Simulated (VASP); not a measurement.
# ZnPt (P4/mmm) in VASP: a series of runs

The runs below take ZnPt through electric field gradients, with PBEsol.

Everything below comes from runs of VASP 6.6.1. Logs are shortened: lines on timing, memory, paths and dates and some standing lists are left out, and cuts for length are marked.

**1. The cell of the first run**

It takes space group P4/mmm (No. 123, tetragonal). The conventional cell has a = 2.902 Å, b = 2.902 Å, c = 3.556 Å, α = 90.00°, β = 90.00°, γ = 90.00°. Zn (site symmetry 4/mmm) has 8 Pt at 2.72 Å and 6 Zn at 2.90 to 3.56 Å within 3.6 Å. Within 3.6 Å of Pt (site symmetry 4/mmm) lie 8 Zn at 2.72 Å and 6 Pt at 2.90 to 3.56 Å.

**2. Electric field gradients, PBEsol (14.97 Å³/atom)**

The input, INCAR:

```
PREC = Accurate
ENCUT = 520
EDIFF = 1E-8
ISMEAR = -1
SIGMA = 0.05
LREAL = F
LASPH = T
NELM = 80
ALGO = Normal
ISIF = 2
LWAVE = F
LCHARG = F
GGA = PS
LEFG = T
NBANDS = 18
```

The input, KPOINTS:

```
regular mesh
0
Gamma
  11 11 9
```

The input, POSCAR:

```
ZnPt
1.0
    2.9016885325      0.0000000000      0.0000000000
    0.0000000000      2.9016885325      0.0000000000
    0.0000000000      0.0000000000      3.5561895074
Zn Pt
1 1
Direct
    0.5000000000      0.5000000000      0.5000000000
    0.0000000000      0.0000000000      0.0000000000
```

Potentials or basis: VASP PAW PBE potentials, release 64 (Zn, Pt).

Run with:

```
$ cat potpaw_PBE.64/Zn/POTCAR potpaw_PBE.64/Pt/POTCAR > POTCAR
$ mpirun -np 1 vasp_std > vasp.out
```

OUTCAR:

```text
PREC = Accurate
   ENCUT = 520
   EDIFF = 1E-8
   ISMEAR = -1
   LREAL = F
   LASPH = T
   NELM = 80
   ISIF = 2
   GGA = PS

 ion  position               nearest neighbor table
   1  0.500  0.500  0.500-   2 2.72   2 2.72   2 2.72   2 2.72   2 2.72   2 2.72   2 2.72   2 2.72

   2  0.000  0.000  0.000-   1 2.72   1 2.72   1 2.72   1 2.72   1 2.72   1 2.72   1 2.72   1 2.72

  LATTYP: Found a simple tetragonal cell.
 ALAT       =     2.9016885325
 C/A-ratio  =     1.2255586592

  Lattice vectors:

 A1 = (   2.9016885325,   0.0000000000,   0.0000000000)
 A2 = (   0.0000000000,   2.9016885325,   0.0000000000)
 A3 = (   0.0000000000,   0.0000000000,   3.5561895074)

Analysis of symmetry for initial positions (statically):
=====================================================================
 Subroutine PRICEL returns:
 Original cell was already a primitive cell.

 Routine SETGRP: Setting up the symmetry group for a
 simple tetragonal supercell.

 Subroutine GETGRP returns: Found 16 space group operations
 (whereof 16 operations were pure point group operations)
 out of a pool of 16 trial point group operations.

The static configuration has the point symmetry D_4h.

Analysis of symmetry for dynamics (positions and initial velocities):
=====================================================================
 Subroutine PRICEL returns:
 Original cell was already a primitive cell.

 Routine SETGRP: Setting up the symmetry group for a
 simple tetragonal supercell.

 Subroutine GETGRP returns: Found 16 space group operations
 (whereof 16 operations were pure point group operations)
 out of a pool of 16 trial point group operations.

The dynamic configuration has the point symmetry D_4h.

 Subroutine INISYM returns: Found 16 space group operations
 (whereof 16 operations are pure point group operations),
 and found     1 'primitive' translations

----------------------------------------------------------------------------------------

                                     Primitive cell

  volume of cell :      29.9424

  direct lattice vectors                    reciprocal lattice vectors
     2.901688533  0.000000000  0.000000000     0.344626926  0.000000000  0.000000000
     0.000000000  2.901688533  0.000000000     0.000000000  0.344626926  0.000000000
     0.000000000  0.000000000  3.556189507     0.000000000  0.000000000  0.281199862

  length of vectors
     2.901688533  2.901688533  3.556189507     0.344626926  0.344626926  0.281199862

  position of ions in fractional coordinates (direct lattice)
     0.500000000  0.500000000  0.500000000
     0.000000000  0.000000000  0.000000000

  ion indices of the primitive-cell ions
   primitive index   ion index
                 1           1
                 2           2

----------------------------------------------------------------------------------------

 KPOINTS: regular mesh

Automatic generation of k-mesh.
 Grid dimensions read from file:
 generate k-points for:   11   11    9

 Generating k-lattice:

  Cartesian coordinates                     Fractional coordinates (reciprocal lattice)
     0.031329721  0.000000000  0.000000000     0.090909091  0.000000000  0.000000000
     0.000000000  0.031329721  0.000000000     0.000000000  0.090909091  0.000000000
     0.000000000  0.000000000  0.031244429     0.000000000  0.000000000  0.111111111

  Length of vectors
     0.031329721  0.031329721  0.031244429

  Shift w.r.t. Gamma in fractional coordinates (k-lattice)
     0.000000000  0.000000000  0.000000000

 Subroutine IBZKPT returns following result:
 ===========================================

 Found    105 irreducible k-points:

 Following reciprocal coordinates:
            Coordinates               Weight
  0.000000  0.000000  0.000000      1.000000
  0.090909  0.000000  0.000000      4.000000
  0.181818  0.000000  0.000000      4.000000
  0.272727  0.000000  0.000000      4.000000
  0.363636  0.000000  0.000000      4.000000
  0.454545  0.000000  0.000000      4.000000
[... 16 lines left out ...]
  0.090909  0.000000  0.111111      8.000000
  0.181818  0.000000  0.111111      8.000000
 [... further k-points ...]
   k-points           NKPTS =    105   k-points in BZ     NKDIM =    105   number of bands    NBANDS=     18
   number of dos      NEDOS =    301   number of ions     NIONS =      2
   total plane-waves  NPLWV =  16128
   dimension x,y,z NGX =    24 NGY =   24 NGZ =   28
   dimension x,y,z NGXF=    48 NGYF=   48 NGZF=   56
   ions per type =               1   1
   NGX,Y,Z   is equivalent  to a cutoff of  13.75, 13.75, 13.09 a.u.
   NGXF,Y,Z  is equivalent  to a cutoff of  27.50, 27.50, 26.18 a.u.
 SYSTEM =  unknown system
   PREC   = accura    normal or accurate (medium, high low for compatibility)
   ISTART =      0    job   : 0-new  1-cont  2-samecut
   ICHARG =      2    charge: 1-file 2-atom 10-const
   ISPIN  =      1    spin polarized calculation?
   LNONCOLLINEAR =      F non collinear calculations
   LSORBIT =      F    spin-orbit coupling
   LASPH  =      T    aspherical Exc in radial PAW
   ENCUT  =  520.0 eV  38.22 Ry    6.18 a.u.   5.40  5.40  6.61*2*pi/ulx,y,z
   NELM   =     80;   NELMIN=  2; NELMDL= -5     # of ELM steps
   EDIFF  = 0.1E-07   stopping-criterion for ELM
   LREAL  =      F    real-space projection
   EDIFFG = 0.1E-06   stopping-criterion for IOM
   NSW    =      0    number of steps for IOM
   IBRION =     -1    ionic relax: 0-MD 1-quasi-New 2-CG
   NFREE  =      0    steps in history (QN), initial steepest desc. (CG)
   ISIF   =      2    stress and relaxation
   ISYM   =      2    0-nonsym 1-usesym 2-fastsym
   POTIM  = 0.5000    time-step for ionic-motion
   TEBEG  =    0.0;   TEEND  =   0.0 temperature during run
   PSTRESS=    0.0 pullay stress
   NELECT =      22.0000    total number of electrons
   NUPDOWN=      -1.0000    fix difference up-down
   EMIN   =  10.00;   EMAX   =-10.00  energy-range for DOS
   EFERMI =   0.00;   METHOD = LEGACY
   ISMEAR =    -1;   SIGMA  =   0.05  broadening in eV -4-tet -1-fermi 0-gaus
   EFERMI_NEDOS =   21; number of points for ismear=-14 and -15
   IALGO  =     38    algorithm
   IMIX   =      4    mixing-type and parameters
     AMIX     =   0.40;   BMIX     =  1.00
     AMIX_MAG =   1.60;   BMIX_MAG =  1.00
  volume/ion in A,a.u.               =      14.97       101.03
  Fermi-wavevector in a.u.,A,eV,Ry     =   1.477249  2.791595 29.691493  2.182263
  Thomas-Fermi vector in A             =   2.591676
   LORBIT       =      0    0 simple, 1 ext, 2 COOP (PROOUT), +10 PAW based schemes
   GGA     = PS    functional components
   LHFCALC =     F    Hartree Fock is set to
   AEXX    =    0.0000 exact exchange contribution
   IVDW    =     0    specifies the selected vdW correction
   LEPSILON=     F    determine dielectric tensor
   LRPA    =     F    only Hartree local field effects (RPA)
 non-spin polarized calculation
  energy-cutoff  :      520.00
  volume of cell :       29.94
 maximum number of plane-waves:       829
 NGX is ok and might be reduce to    24
   NGX = 11   NGY = 11   NGZ = 13

 number of electron      21.9999983 magnetization

 Free energy of the ion-electron system (eV)
  ---------------------------------------------------
  ext. energy  EPLUGINS =         0.00000000
  ---------------------------------------------------
  free energy    TOTEN  =        -9.60117209 eV

  energy without entropy =       -9.59544151  energy(sigma->0) =       -9.59830680

 E-fermi :   6.6334     XC(G=0): -12.7465

 val. band max:        6.6255048636   @ k =   0.4545   0.4545   0.4444
 cond. band min:       6.6842477210   @ k =   0.4545   0.4545   0.1111
 fundamental gap:      0.0587428574
 Fermi energy:         6.6333971472

 k-point     1 :       0.0000    0.0000    0.0000
  band No.  band energies     occupation
      1      -3.3335      2.00000
      2      -0.7726      2.00000
      3      -0.7443      2.00000
      4      -0.0664      2.00000
      5      -0.0664      2.00000
      6       0.1347      2.00000
[... 10 lines left out ...]
     17      21.7935      0.00000
     18      24.0303      0.00000

 k-point     2 :       0.0909    0.0000    0.0000
  band No.  band energies     occupation
      1      -3.1577      2.00000
      2      -0.7311      2.00000
      3      -0.6973      2.00000
      4      -0.0821      2.00000
      5      -0.0536      2.00000
      6       0.1196      2.00000
[... 10 lines left out ...]
     17      22.9892      0.00000
     18      24.0934      0.00000

 k-point     3 :       0.1818    0.0000    0.0000
  band No.  band energies     occupation
      1      -2.6467      2.00000
      2      -0.6449      2.00000
      3      -0.5479      2.00000
      4      -0.1232      2.00000
      5      -0.0189      2.00000
      6       0.0797      2.00000
[... 10 lines left out ...]
     17      23.7129      0.00000
     18      25.4276      0.00000

 k-point     4 :       0.2727    0.0000    0.0000
  band No.  band energies     occupation
      1      -1.8543      2.00000
      2      -0.5317      2.00000
      3      -0.3498      2.00000
      4      -0.1746      2.00000
      5       0.0272      2.00000
      6       0.0284      2.00000
[... 10 lines left out ...]
     17      22.1429      0.00000
     18      24.2596      0.00000

 k-point     5 :       0.3636    0.0000    0.0000
  band No.  band energies     occupation
      1      -0.9274      2.00000
      2      -0.4020      2.00000
      3      -0.2191      2.00000
      4      -0.1374      2.00000
      5      -0.0178      2.00000
      6       0.0702      2.00000
[... 10 lines left out ...]
     17      20.1415      0.00000
     18      22.4855      0.00000

 k-point     6 :       0.4545    0.0000    0.0000
  band No.  band energies     occupation
      1      -0.4709      2.00000
      2      -0.2442      2.00000
      3      -0.2110      2.00000
      4      -0.0448      2.00000
      5       0.0960      2.00000
      6       0.2902      2.00000
[... 307 lines left out ...]
 k-point    21 :       0.4545    0.4545    0.0000
  band No.  band energies     occupation
      1      -0.9237      2.00000
      2      -0.6921      2.00000
      3      -0.6182      2.00000
      4      -0.6053      2.00000
      5       0.3622      2.00000
      6       1.8000      2.00000
[... 10 lines left out ...]
     17      18.5426      0.00000
     18      21.0509      0.00000

 k-point    22 :       0.0000    0.0000    0.1111
  band No.  band energies     occupation
      1      -3.1587      2.00000
      2      -0.7339      2.00000
      3      -0.7169      2.00000
      4      -0.0564      2.00000
      5      -0.0564      2.00000
      6       0.1393      2.00000
[... 10 lines left out ...]
     17      21.6971      0.00000
     18      24.7787      0.00000

 k-point    23 :       0.0909    0.0000    0.1111
  band No.  band energies     occupation
      1      -2.9863      2.00000
      2      -0.6983      2.00000
      3      -0.6669      2.00000
      4      -0.0723      2.00000
      5      -0.0484      2.00000
      6       0.1248      2.00000
[... 10 lines left out ...]
     17      22.6894      0.00000
     18      24.7312      0.00000

 k-point    24 :       0.1818    0.0000    0.1111
  band No.  band energies     occupation
      1      -2.4885      2.00000
      2      -0.6249      2.00000
      3      -0.5138      2.00000
      4      -0.1103      2.00000
      5      -0.0295      2.00000
      6       0.0884      2.00000
[... 10 lines left out ...]
     17      23.2330      0.00000
     18      24.6751      0.00000

 [... further k-points ...]

------------------------ aborting loop because EDIFF is reached ----------------------------------------

  FORCE on cell =-STRESS in cart. coord.  units (eV):
  Direction    XX          YY          ZZ          XY          YZ          ZX
  --------------------------------------------------------------------------------------
  -------------------------------------------------------------------------------------
  Total       -2.1949089     -2.1949089     -2.1255016      0.0000000      0.0000000      0.0000000
  in kB     -117.4466419   -117.4466419   -113.7327463      0.0000000      0.0000000      0.0000000
  external PRESSURE =    -116.2086767 kB  Pullay stress =       0.0000000 kB

 VOLUME and BASIS-vectors are now :
 -----------------------------------------------------------------------------
  energy-cutoff  :      520.00
  volume of cell :       29.94
      direct lattice vectors                 reciprocal lattice vectors
     2.901688533  0.000000000  0.000000000     0.344626926  0.000000000  0.000000000
     0.000000000  2.901688533  0.000000000     0.000000000  0.344626926  0.000000000
     0.000000000  0.000000000  3.556189507     0.000000000  0.000000000  0.281199862

 POSITION                                       TOTAL-FORCE (eV/Angst)
 -----------------------------------------------------------------------------------
      1.45084      1.45084      1.77809         0.000000      0.000000      0.000000
      0.00000      0.00000      0.00000         0.000000      0.000000      0.000000
 -----------------------------------------------------------------------------------
    total drift:                                0.000000      0.000000     -0.000000

  FREE ENERGIE OF THE ION-ELECTRON SYSTEM (eV)
  ---------------------------------------------------
  free  energy   TOTEN  =        -9.6011720889 eV

  energy  without entropy=       -9.5954415071  energy(sigma->0) =       -9.59830680

 Electric field gradients (V/A^2)
---------------------------------------------------------------------
 ion       V_xx      V_yy      V_zz      V_xy      V_xz      V_yz
---------------------------------------------------------------------
   1       9.701     9.701   -19.403     0.000    -0.000     0.000
   2     -86.786   -86.786   173.572     0.000    -0.000    -0.000
---------------------------------------------------------------------

 Electric field gradients after diagonalization (V/A^2)
 (convention: |V_zz| > |V_xx| > |V_yy|)
----------------------------------------------------------------------
 ion       V_xx      V_yy      V_zz     asymmetry (V_yy - V_xx)/ V_zz
----------------------------------------------------------------------
   1       9.701     9.701   -19.403       0.000
   2     -86.786   -86.786   173.572       0.000
----------------------------------------------------------------------

           NMR quadrupolar parameters

 Cq : quadrupolar parameter    Cq=e*Q*V_zz/h
 eta: asymmetry parameters     (V_yy - V_xx)/ V_zz
 Q  : nuclear electric quadrupole moment in mb (millibarn)
----------------------------------------------------------------------
 ion       Cq(MHz)       eta       Q (mb)
----------------------------------------------------------------------
   1      -0.047       0.000       1.000
   2       0.420       0.000       1.000
----------------------------------------------------------------------
```

Run time: 37 s. Hardware: 1 thread of Intel Xeon Platinum 8175M at 2.50GHz (Skylake/Cascade Lake), shared host; peak memory 0.19 GiB.

Results:

| Quantity | Value |
| --- | --- |
| Free energy | -9.6012 eV |
| Pressure | -11.6 GPa |
| Band gap on the k mesh | zero (bands 11 and 12 overlap by 4.01 eV) |
| Largest electric field gradient by atom | Zn -19.4; Pt +173.6 V/Å² |

Stress tensor (GPa, compression positive):
```
-11.74   0.00   0.00
  0.00 -11.74   0.00
  0.00   0.00 -11.37
```

Levels at points of the mesh, in eV from the Fermi level:
```
           k point  band 9  band 10  band 11  band 12  band 13  band 14
(0.00, 0.00, 0.00)   -1.39    -1.39    -0.84     2.51     8.29     8.29
```

Electric field gradients, principal values (V/Å²):
| atom | least | middle | greatest (by size) |
| --- | --- | --- | --- |
| 1 Zn | 9.701 | 9.701 | -19.403 |
| 2 Pt | -86.786 | -86.786 | 173.572 |

Caveat: the cell stands under tension; without QUAD_EFG the Cq values of the log hold for a quadrupole moment of 1 mb, not for the nuclei; the PAW data sets were made with another functional, which shifts forces and pressure a little; spin-orbit coupling is left out, which moves the levels of the heavy elements.

(Continued in part 2 of 2.)

The gap in the log of VASP goes by the Fermi energy; the results here count the filled bands.